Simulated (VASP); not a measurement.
# GaNi (Pm-3m) in VASP: notebook, part 5 of 8

VASP 6.6.1.

## Step 62: Equation of state, PBE, collinear spin, ferromagnetic start, 11.66 Å³/atom

Contents of INCAR:

```
PREC = Accurate
ENCUT = 460
EDIFF = 1E-6
ISMEAR = 1
SIGMA = 0.15
LREAL = F
LASPH = T
NELM = 100
ALGO = Normal
ISIF = 2
LWAVE = F
LCHARG = F
ISPIN = 2
MAGMOM = 0 1
LORBIT = 11
LMAXMIX = 4
GGA = PE
ADDGRID = T
```

Contents of KPOINTS:

```
regular mesh
0
Gamma
  5 5 5
```

Contents of POSCAR:

```
GaNi
1.0
    2.8568464916      0.0000000000      0.0000000000
    0.0000000000      2.8568464916      0.0000000000
    0.0000000000      0.0000000000      2.8568464916
Ga Ni
1 1
Direct
    0.0000000000      0.0000000000      0.0000000000
    0.5000000000      0.5000000000      0.5000000000
```

Command:

```console
$ cat potpaw_PBE.64/Ga/POTCAR potpaw_PBE.64/Ni/POTCAR > POTCAR
$ mpirun -np 1 vasp_std > vasp.out
```

It took 19 s on 1 thread of AMD EPYC 7R43 (Zen 3), shared host; peak memory 0.15 GiB.

The run converged, but some of its settings lie outside the range that counts as converged, so its numbers aren't taken as properties of the crystal.

Results:

* Free energy: -9.0698 eV
* Pressure: 12.2 GPa
* Band gap on the k mesh: none (metal or under the smearing width)
* Net moment: 0.00 μB per cell
* Valence electrons inside the program's atomic spheres: Ga 2.67; Ni 9.46

Caveat: the k mesh is coarse (spacing up to 0.44 Å⁻¹), so the values aren't converged.

## Step 63: Equation of state, PBE, collinear spin, ferromagnetic start, 12.38 Å³/atom

INCAR is that of step 62.

KPOINTS is that of step 62.

Contents of POSCAR:

```
GaNi
1.0
    2.9145761159      0.0000000000      0.0000000000
    0.0000000000      2.9145761159      0.0000000000
    0.0000000000      0.0000000000      2.9145761159
Ga Ni
1 1
Direct
    0.0000000000      0.0000000000      0.0000000000
    0.5000000000      0.5000000000      0.5000000000
```

Potentials or basis: VASP PAW PBE potentials, release 64 (Ga, Ni).

Command:

```console
$ cat potpaw_PBE.64/Ga/POTCAR potpaw_PBE.64/Ni/POTCAR > POTCAR
$ mpirun -np 1 vasp_std > vasp.out
```

Wall time 19 s (1 thread of AMD EPYC 7R43 (Zen 3), shared host); peak memory 0.15 GiB.

These settings aren't checked as converged: the numbers below hold their error.

Results:

* Free energy: -9.1277 eV
* Pressure: 1.2 GPa
* Band gap on the k mesh: none (metal or under the smearing width)
* Net moment: 0.00 μB per cell
* Valence electrons inside the program's atomic spheres: Ga 2.53; Ni 9.36

Caveat: the k mesh is coarse (spacing up to 0.43 Å⁻¹), so the values aren't converged.

## Step 64: Equation of state, PBE, collinear spin, ferromagnetic start, 11.66 Å³/atom

INCAR, as its differences from that of step 63:

```diff
@@ -6,3 +6,3 @@
 LREAL = F
-LASPH = T
+LASPH = F
 NELM = 100
@@ -17,2 +17,2 @@
 GGA = PE
-ADDGRID = T
+ADDGRID = F
```

KPOINTS is that of step 63.

Contents of POSCAR:

```
GaNi
1.0
    2.8568464916      0.0000000000      0.0000000000
    0.0000000000      2.8568464916      0.0000000000
    0.0000000000      0.0000000000      2.8568464916
Ga Ni
1 1
Direct
    0.0000000000      0.0000000000      0.0000000000
    0.5000000000      0.5000000000      0.5000000000
```

Command:

```console
$ cat potpaw_PBE.64/Ga/POTCAR potpaw_PBE.64/Ni/POTCAR > POTCAR
$ mpirun -np 1 vasp_std > vasp.out
```

Wall time 5.7 s (1 thread of AMD EPYC 7R43 (Zen 3), shared host); peak memory 0.1 GiB.

These settings aren't checked as converged: the numbers below hold their error.

What came out:

```yaml
Free_energy: -9.0694 eV
Pressure: 12.2 GPa
Band_gap_on_the_k_mesh: none (metal or under the smearing width)
Net_moment: 0.00 μB per cell
Valence_electrons_inside_the_program's_atomic_spheres: Ga 2.67; Ni 9.46
```

Caveat: the k mesh is coarse (spacing up to 0.44 Å⁻¹), so the values aren't converged.

## Step 65: Equation of state, PBE, collinear spin, ferromagnetic start, 12.38 Å³/atom

INCAR is that of step 64.

KPOINTS is that of step 64.

Contents of POSCAR:

```
GaNi
1.0
    2.9145761159      0.0000000000      0.0000000000
    0.0000000000      2.9145761159      0.0000000000
    0.0000000000      0.0000000000      2.9145761159
Ga Ni
1 1
Direct
    0.0000000000      0.0000000000      0.0000000000
    0.5000000000      0.5000000000      0.5000000000
```

Command:

```console
$ cat potpaw_PBE.64/Ga/POTCAR potpaw_PBE.64/Ni/POTCAR > POTCAR
$ mpirun -np 1 vasp_std > vasp.out
```

It took 8 s on 1 thread of AMD EPYC 7R43 (Zen 3), shared host; peak memory 0.1 GiB.

These settings aren't checked as converged: the numbers below hold their error.

What came out:

```yaml
Free_energy: -9.1274 eV
Pressure: 1.2 GPa
Band_gap_on_the_k_mesh: none (metal or under the smearing width)
Net_moment: 0.00 μB per cell
Valence_electrons_inside_the_program's_atomic_spheres: Ga 2.53; Ni 9.36
```

Caveat: the k mesh is coarse (spacing up to 0.43 Å⁻¹), so the values aren't converged.

## Step 66: Equation of state, PBE, collinear spin, ferromagnetic start, 11.66 Å³/atom

Contents of INCAR:

```
PREC = Normal
ENCUT = 460
EDIFF = 1E-4
ISMEAR = 1
SIGMA = 0.15
LREAL = Auto
LASPH = T
NELM = 100
ALGO = Normal
ISIF = 2
LWAVE = F
LCHARG = F
ISPIN = 2
MAGMOM = 0 1
LORBIT = 11
LMAXMIX = 4
GGA = PE
ADDGRID = F
```

KPOINTS is that of step 65.

Contents of POSCAR:

```
GaNi
1.0
    2.8568464916      0.0000000000      0.0000000000
    0.0000000000      2.8568464916      0.0000000000
    0.0000000000      0.0000000000      2.8568464916
Ga Ni
1 1
Direct
    0.0000000000      0.0000000000      0.0000000000
    0.5000000000      0.5000000000      0.5000000000
```

Potentials or basis: VASP PAW PBE potentials, release 64 (Ga, Ni).

Command:

```console
$ cat potpaw_PBE.64/Ga/POTCAR potpaw_PBE.64/Ni/POTCAR > POTCAR
$ mpirun -np 1 vasp_std > vasp.out
```

It took 9.9 s on 1 thread of AMD EPYC 7R43 (Zen 3), shared host; peak memory 0.08 GiB.

The run converged, but some of its settings lie outside the range that counts as converged, so its numbers aren't taken as properties of the crystal.

Results:

```
Free energy                                           : -9.0718 eV
Pressure                                              : 11.1 GPa
Band gap on the k mesh                                : none (metal or under the smearing width)
Net moment                                            : 0.00 μB per cell
Valence electrons inside the program's atomic spheres : Ga 2.67; Ni 9.46
```

Caveat: the k mesh is coarse (spacing up to 0.44 Å⁻¹), so the values aren't converged.

## Step 67: Equation of state, PBE, collinear spin, ferromagnetic start, 12.38 Å³/atom

INCAR is that of step 66.

KPOINTS is that of step 66.

Contents of POSCAR:

```
GaNi
1.0
    2.9145761159      0.0000000000      0.0000000000
    0.0000000000      2.9145761159      0.0000000000
    0.0000000000      0.0000000000      2.9145761159
Ga Ni
1 1
Direct
    0.0000000000      0.0000000000      0.0000000000
    0.5000000000      0.5000000000      0.5000000000
```

Command:

```console
$ cat potpaw_PBE.64/Ga/POTCAR potpaw_PBE.64/Ni/POTCAR > POTCAR
$ mpirun -np 1 vasp_std > vasp.out
```

Run time: 8.6 s. Hardware: 1 thread of AMD EPYC 7R43 (Zen 3), shared host; peak memory 0.08 GiB.

The run converged, but some of its settings lie outside the range that counts as converged, so its numbers aren't taken as properties of the crystal.

What came out:

* Free energy: -9.1288 eV
* Pressure: 0.4 GPa
* Band gap on the k mesh: none (metal or under the smearing width)
* Net moment: 0.00 μB per cell
* Valence electrons inside the program's atomic spheres: Ga 2.53; Ni 9.36

Caveat: the k mesh is coarse (spacing up to 0.43 Å⁻¹), so the values aren't converged.

## Step 68: Equation of state, PBE, collinear spin, ferromagnetic start, 11.66 Å³/atom

INCAR, as its differences from that of step 67:

```diff
@@ -1,7 +1,7 @@
-PREC = Normal
-ENCUT = 460
-EDIFF = 1E-4
+PREC = Accurate
+ENCUT = 340
+EDIFF = 1E-6
 ISMEAR = 1
 SIGMA = 0.15
-LREAL = Auto
+LREAL = F
 LASPH = T
```

Contents of KPOINTS:

```
regular mesh
0
Gamma
  6 6 6
```

Contents of POSCAR:

```
GaNi
1.0
    2.8568464916      0.0000000000      0.0000000000
    0.0000000000      2.8568464916      0.0000000000
    0.0000000000      0.0000000000      2.8568464916
Ga Ni
1 1
Direct
    0.0000000000      0.0000000000      0.0000000000
    0.5000000000      0.5000000000      0.5000000000
```

Command:

```console
$ cat potpaw_PBE.64/Ga/POTCAR potpaw_PBE.64/Ni/POTCAR > POTCAR
$ mpirun -np 1 vasp_std > vasp.out
```

It took 12 s on 1 thread of AMD EPYC 7R43 (Zen 3), shared host; peak memory 0.09 GiB.

The run converged, but some of its settings lie outside the range that counts as converged, so its numbers aren't taken as properties of the crystal.

Results:

```
Free energy                                           : -9.0829 eV
Pressure                                              : 11.5 GPa
Band gap on the k mesh                                : none (metal or under the smearing width)
Net moment                                            : 0.00 μB per cell
Valence electrons inside the program's atomic spheres : Ga 2.68; Ni 9.44
```

Caveat: the k mesh is coarse (spacing up to 0.37 Å⁻¹), so the values aren't converged.

## Step 69: Equation of state, PBE, collinear spin, ferromagnetic start, 12.38 Å³/atom

INCAR is that of step 68.

KPOINTS is that of step 68.

Contents of POSCAR:

```
GaNi
1.0
    2.9145761159      0.0000000000      0.0000000000
    0.0000000000      2.9145761159      0.0000000000
    0.0000000000      0.0000000000      2.9145761159
Ga Ni
1 1
Direct
    0.0000000000      0.0000000000      0.0000000000
    0.5000000000      0.5000000000      0.5000000000
```

Potentials or basis: VASP PAW PBE potentials, release 64 (Ga, Ni).

Command:

```console
$ cat potpaw_PBE.64/Ga/POTCAR potpaw_PBE.64/Ni/POTCAR > POTCAR
$ mpirun -np 1 vasp_std > vasp.out
```

Wall time 12 s (1 thread of AMD EPYC 7R43 (Zen 3), shared host); peak memory 0.09 GiB.

These settings aren't checked as converged: the numbers below hold their error.

Results:

| Property | Result |
| --- | --- |
| Free energy | -9.1356 eV |
| Pressure | 0.6 GPa |
| Band gap on the k mesh | none (metal or under the smearing width) |
| Net moment | 0.00 μB per cell |
| Valence electrons inside the program's atomic spheres | Ga 2.54; Ni 9.34 |

## Step 70: Equation of state, PBE, collinear spin, ferromagnetic start, 11.66 Å³/atom

INCAR, as its differences from that of step 69:

```diff
@@ -1,3 +1,3 @@
 PREC = Accurate
-ENCUT = 340
+ENCUT = 520
 EDIFF = 1E-6
```

Contents of KPOINTS:

```
regular mesh
0
Gamma
  5 5 5
```

Contents of POSCAR:

```
GaNi
1.0
    2.8568464916      0.0000000000      0.0000000000
    0.0000000000      2.8568464916      0.0000000000
    0.0000000000      0.0000000000      2.8568464916
Ga Ni
1 1
Direct
    0.0000000000      0.0000000000      0.0000000000
    0.5000000000      0.5000000000      0.5000000000
```

Command:

```console
$ cat potpaw_PBE.64/Ga/POTCAR potpaw_PBE.64/Ni/POTCAR > POTCAR
$ mpirun -np 1 vasp_std > vasp.out
```

It took 16 s on 1 thread of AMD EPYC 7R43 (Zen 3), shared host; peak memory 0.11 GiB.

These settings aren't checked as converged: the numbers below hold their error.

What came out:

* Free energy: -9.0699 eV
* Pressure: 12.3 GPa
* Band gap on the k mesh: none (metal or under the smearing width)
* Net moment: 0.00 μB per cell
* Valence electrons inside the program's atomic spheres: Ga 2.68; Ni 9.46

Caveat: the k mesh is coarse (spacing up to 0.44 Å⁻¹), so the values aren't converged.

## Step 71: Equation of state, PBE, collinear spin, ferromagnetic start, 12.38 Å³/atom

INCAR is that of step 70.

KPOINTS is that of step 70.

Contents of POSCAR:

```
GaNi
1.0
    2.9145761159      0.0000000000      0.0000000000
    0.0000000000      2.9145761159      0.0000000000
    0.0000000000      0.0000000000      2.9145761159
Ga Ni
1 1
Direct
    0.0000000000      0.0000000000      0.0000000000
    0.5000000000      0.5000000000      0.5000000000
```

Command:

```console
$ cat potpaw_PBE.64/Ga/POTCAR potpaw_PBE.64/Ni/POTCAR > POTCAR
$ mpirun -np 1 vasp_std > vasp.out
```

Wall time 15 s (1 thread of AMD EPYC 7R43 (Zen 3), shared host); peak memory 0.11 GiB.

These settings aren't checked as converged: the numbers below hold their error.

Results:

```
Free energy                                           : -9.1279 eV
Pressure                                              : 1.3 GPa
Band gap on the k mesh                                : none (metal or under the smearing width)
Net moment                                            : 0.00 μB per cell
Valence electrons inside the program's atomic spheres : Ga 2.53; Ni 9.36
```

Caveat: the k mesh is coarse (spacing up to 0.43 Å⁻¹), so the values aren't converged.

## Step 72: Equation of state, PBE, collinear spin, ferromagnetic start, 11.66 Å³/atom

INCAR, as its differences from that of step 71:

```diff
@@ -1,3 +1,3 @@
 PREC = Accurate
-ENCUT = 520
+ENCUT = 400
 EDIFF = 1E-6
```

Contents of KPOINTS:

```
regular mesh
0
Gamma
  6 6 6
```

Contents of POSCAR:

```
GaNi
1.0
    2.8568464916      0.0000000000      0.0000000000
    0.0000000000      2.8568464916      0.0000000000
    0.0000000000      0.0000000000      2.8568464916
Ga Ni
1 1
Direct
    0.0000000000      0.0000000000      0.0000000000
    0.5000000000      0.5000000000      0.5000000000
```

Potentials or basis: VASP PAW PBE potentials, release 64 (Ga, Ni).

Command:

```console
$ cat potpaw_PBE.64/Ga/POTCAR potpaw_PBE.64/Ni/POTCAR > POTCAR
$ mpirun -np 1 vasp_std > vasp.out
```

It took 17 s on 1 thread of AMD EPYC 7R43 (Zen 3), shared host; peak memory 0.1 GiB.

The run converged, but some of its settings lie outside the range that counts as converged, so its numbers aren't taken as properties of the crystal.

Results:

| Item | Value |
| --- | --- |
| Free energy | -9.0778 eV |
| Pressure | 11.4 GPa |
| Band gap on the k mesh | none (metal or under the smearing width) |
| Net moment | 0.00 μB per cell |
| Valence electrons inside the program's atomic spheres | Ga 2.68; Ni 9.45 |

Caveat: the k mesh is coarse (spacing up to 0.37 Å⁻¹), so the values aren't converged.

## Step 73: Equation of state, PBE, collinear spin, ferromagnetic start, 12.38 Å³/atom

INCAR is that of step 72.

KPOINTS is that of step 72.

Contents of POSCAR:

```
GaNi
1.0
    2.9145761159      0.0000000000      0.0000000000
    0.0000000000      2.9145761159      0.0000000000
    0.0000000000      0.0000000000      2.9145761159
Ga Ni
1 1
Direct
    0.0000000000      0.0000000000      0.0000000000
    0.5000000000      0.5000000000      0.5000000000
```

Command:

```console
$ cat potpaw_PBE.64/Ga/POTCAR potpaw_PBE.64/Ni/POTCAR > POTCAR
$ mpirun -np 1 vasp_std > vasp.out
```

It took 16 s on 1 thread of AMD EPYC 7R43 (Zen 3), shared host; peak memory 0.09 GiB.

The run converged, but some of its settings lie outside the range that counts as converged, so its numbers aren't taken as properties of the crystal.

Results:

| Item | Value |
| --- | --- |
| Free energy | -9.1306 eV |
| Pressure | 0.5 GPa |
| Band gap on the k mesh | none (metal or under the smearing width) |
| Net moment | 0.00 μB per cell |
| Valence electrons inside the program's atomic spheres | Ga 2.54; Ni 9.35 |

## Step 74: Equation of state, PBE, collinear spin, ferromagnetic start, 11.66 Å³/atom

INCAR, as its differences from that of step 73:

```diff
@@ -1,3 +1,3 @@
 PREC = Accurate
-ENCUT = 400
+ENCUT = 650
 EDIFF = 1E-6
```

Contents of KPOINTS:

```
regular mesh
0
Gamma
  5 5 5
```

Contents of POSCAR:

```
GaNi
1.0
    2.8568464916      0.0000000000      0.0000000000
    0.0000000000      2.8568464916      0.0000000000
    0.0000000000      0.0000000000      2.8568464916
Ga Ni
1 1
Direct
    0.0000000000      0.0000000000      0.0000000000
    0.5000000000      0.5000000000      0.5000000000
```

Command:

```console
$ cat potpaw_PBE.64/Ga/POTCAR potpaw_PBE.64/Ni/POTCAR > POTCAR
$ mpirun -np 1 vasp_std > vasp.out
```

It took 16 s on 1 thread of AMD EPYC 7R43 (Zen 3), shared host; peak memory 0.12 GiB.

The run converged, but some of its settings lie outside the range that counts as converged, so its numbers aren't taken as properties of the crystal.

Results:

| Item | Value |
| --- | --- |
| Free energy | -9.0696 eV |
| Pressure | 12.3 GPa |
| Band gap on the k mesh | none (metal or under the smearing width) |
| Net moment | 0.00 μB per cell |
| Valence electrons inside the program's atomic spheres | Ga 2.68; Ni 9.46 |

Caveat: the k mesh is coarse (spacing up to 0.44 Å⁻¹), so the values aren't converged.

## Step 75: Equation of state, PBE, collinear spin, ferromagnetic start, 12.38 Å³/atom

INCAR is that of step 74.

KPOINTS is that of step 74.

Contents of POSCAR:

```
GaNi
1.0
    2.9145761159      0.0000000000      0.0000000000
    0.0000000000      2.9145761159      0.0000000000
    0.0000000000      0.0000000000      2.9145761159
Ga Ni
1 1
Direct
    0.0000000000      0.0000000000      0.0000000000
    0.5000000000      0.5000000000      0.5000000000
```

Potentials or basis: VASP PAW PBE potentials, release 64 (Ga, Ni).

Command:

```console
$ cat potpaw_PBE.64/Ga/POTCAR potpaw_PBE.64/Ni/POTCAR > POTCAR
$ mpirun -np 1 vasp_std > vasp.out
```

It took 17 s on 1 thread of AMD EPYC 7R43 (Zen 3), shared host; peak memory 0.11 GiB.

The run converged, but some of its settings lie outside the range that counts as converged, so its numbers aren't taken as properties of the crystal.

What came out:

```
Free energy                                           : -9.1276 eV
Pressure                                              : 1.3 GPa
Band gap on the k mesh                                : none (metal or under the smearing width)
Net moment                                            : 0.00 μB per cell
Valence electrons inside the program's atomic spheres : Ga 2.53; Ni 9.36
```

Caveat: the k mesh is coarse (spacing up to 0.43 Å⁻¹), so the values aren't converged.

## Step 76: Equation of state, PBE, collinear spin, ferromagnetic start, 11.66 Å³/atom

INCAR, as its differences from that of step 75:

```diff
@@ -1,3 +1,3 @@
 PREC = Accurate
-ENCUT = 650
+ENCUT = 460
 EDIFF = 1E-6
```

Contents of KPOINTS:

```
regular mesh
0
Gamma
  6 6 6
```

Contents of POSCAR:

```
GaNi
1.0
    2.8568464916      0.0000000000      0.0000000000
    0.0000000000      2.8568464916      0.0000000000
    0.0000000000      0.0000000000      2.8568464916
Ga Ni
1 1
Direct
    0.0000000000      0.0000000000      0.0000000000
    0.5000000000      0.5000000000      0.5000000000
```

Command:

```console
$ cat potpaw_PBE.64/Ga/POTCAR potpaw_PBE.64/Ni/POTCAR > POTCAR
$ mpirun -np 1 vasp_std > vasp.out
```

Wall time 15 s (1 thread of AMD EPYC 7R43 (Zen 3), shared host); peak memory 0.1 GiB.

The run converged, but some of its settings lie outside the range that counts as converged, so its numbers aren't taken as properties of the crystal.

What came out:

| Item | Value |
| --- | --- |
| Free energy | -9.0771 eV |
| Pressure | 11.7 GPa |
| Band gap on the k mesh | none (metal or under the smearing width) |
| Net moment | 0.00 μB per cell |
| Valence electrons inside the program's atomic spheres | Ga 2.68; Ni 9.45 |

Caveat: the k mesh is coarse (spacing up to 0.37 Å⁻¹), so the values aren't converged.

## Step 77: Equation of state, PBE, collinear spin, ferromagnetic start, 12.38 Å³/atom

INCAR is that of step 76.

KPOINTS is that of step 76.

Contents of POSCAR:

```
GaNi
1.0
    2.9145761159      0.0000000000      0.0000000000
    0.0000000000      2.9145761159      0.0000000000
    0.0000000000      0.0000000000      2.9145761159
Ga Ni
1 1
Direct
    0.0000000000      0.0000000000      0.0000000000
    0.5000000000      0.5000000000      0.5000000000
```

Command:

```console
$ cat potpaw_PBE.64/Ga/POTCAR potpaw_PBE.64/Ni/POTCAR > POTCAR
$ mpirun -np 1 vasp_std > vasp.out
```

Run time: 17 s. Hardware: 1 thread of AMD EPYC 7R43 (Zen 3), shared host; peak memory 0.09 GiB.

The run converged, but some of its settings lie outside the range that counts as converged, so its numbers aren't taken as properties of the crystal.

Results:

```yaml
Free_energy: -9.1300 eV
Pressure: 0.7 GPa
Band_gap_on_the_k_mesh: none (metal or under the smearing width)
Net_moment: 0.00 μB per cell
Valence_electrons_inside_the_program's_atomic_spheres: Ga 2.54; Ni 9.35
```

## Step 78: Equation of state, PBE, collinear spin, ferromagnetic start, 11.66 Å³/atom

INCAR, as its differences from that of step 77:

```diff
@@ -1,3 +1,3 @@
 PREC = Accurate
-ENCUT = 460
+ENCUT = 520
 EDIFF = 1E-6
```

KPOINTS is that of step 77.

Contents of POSCAR:

```
GaNi
1.0
    2.8568464916      0.0000000000      0.0000000000
    0.0000000000      2.8568464916      0.0000000000
    0.0000000000      0.0000000000      2.8568464916
Ga Ni
1 1
Direct
    0.0000000000      0.0000000000      0.0000000000
    0.5000000000      0.5000000000      0.5000000000
```

Potentials or basis: VASP PAW PBE potentials, release 64 (Ga, Ni).

Command:

```console
$ cat potpaw_PBE.64/Ga/POTCAR potpaw_PBE.64/Ni/POTCAR > POTCAR
$ mpirun -np 1 vasp_std > vasp.out
```

Wall time 26 s (1 thread of AMD EPYC 7R43 (Zen 3), shared host); peak memory 0.12 GiB.

The run converged, but some of its settings lie outside the range that counts as converged, so its numbers aren't taken as properties of the crystal.

Results:

```yaml
Free_energy: -9.0773 eV
Pressure: 11.7 GPa
Band_gap_on_the_k_mesh: none (metal or under the smearing width)
Net_moment: 0.00 μB per cell
Valence_electrons_inside_the_program's_atomic_spheres: Ga 2.68; Ni 9.45
```

Caveat: the k mesh is coarse (spacing up to 0.37 Å⁻¹), so the values aren't converged.

(Continued in part 6 of 8.)
